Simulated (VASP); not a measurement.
TcB:

```
CELL_PARAMETERS angstrom
2.88039 0.00000 0.00000
-1.44019 2.49449 0.00000
0.00000 0.00000 2.94555
ATOMIC_POSITIONS crystal
Tc 0.00000 0.00000 0.00000
B 0.33333 0.66667 0.50000
```

The cell comes from a database or a generator and needn't be the stable form of this composition.

Base run:

```yaml
Program: VASP 6.6.1
Functional: r2SCAN
Potentials_or_basis: VASP PAW PBE potentials, release 64 (Tc_pv, B)
Cutoff: 520 eV
k_mesh: 9 × 9 × 8
Occupations: gaussian, width 0.3 eV
Spin: no spin polarisation
```

Its results: band gap on the k mesh none (metal or under the smearing width); pressure -5.1 GPa.

Problem. The run is repeated on the same cell with these changes: functional from r2SCAN to PBEsol. What comes out?

Solution. Band gap on the k mesh none (metal or under the smearing width); pressure -9.9 GPa.

Caveats: the PAW data sets were made with another functional, which shifts forces and pressure a little.

Wall-clock times with 2 atoms in the input: PBEsol single point, 9.6 s; r2SCAN single point, 41 s. They ran on one MPI rank of Intel Xeon Platinum 8488C (Sapphire Rapids). Each time covers all that its run computed. The hosts were shared, so the times are rough.
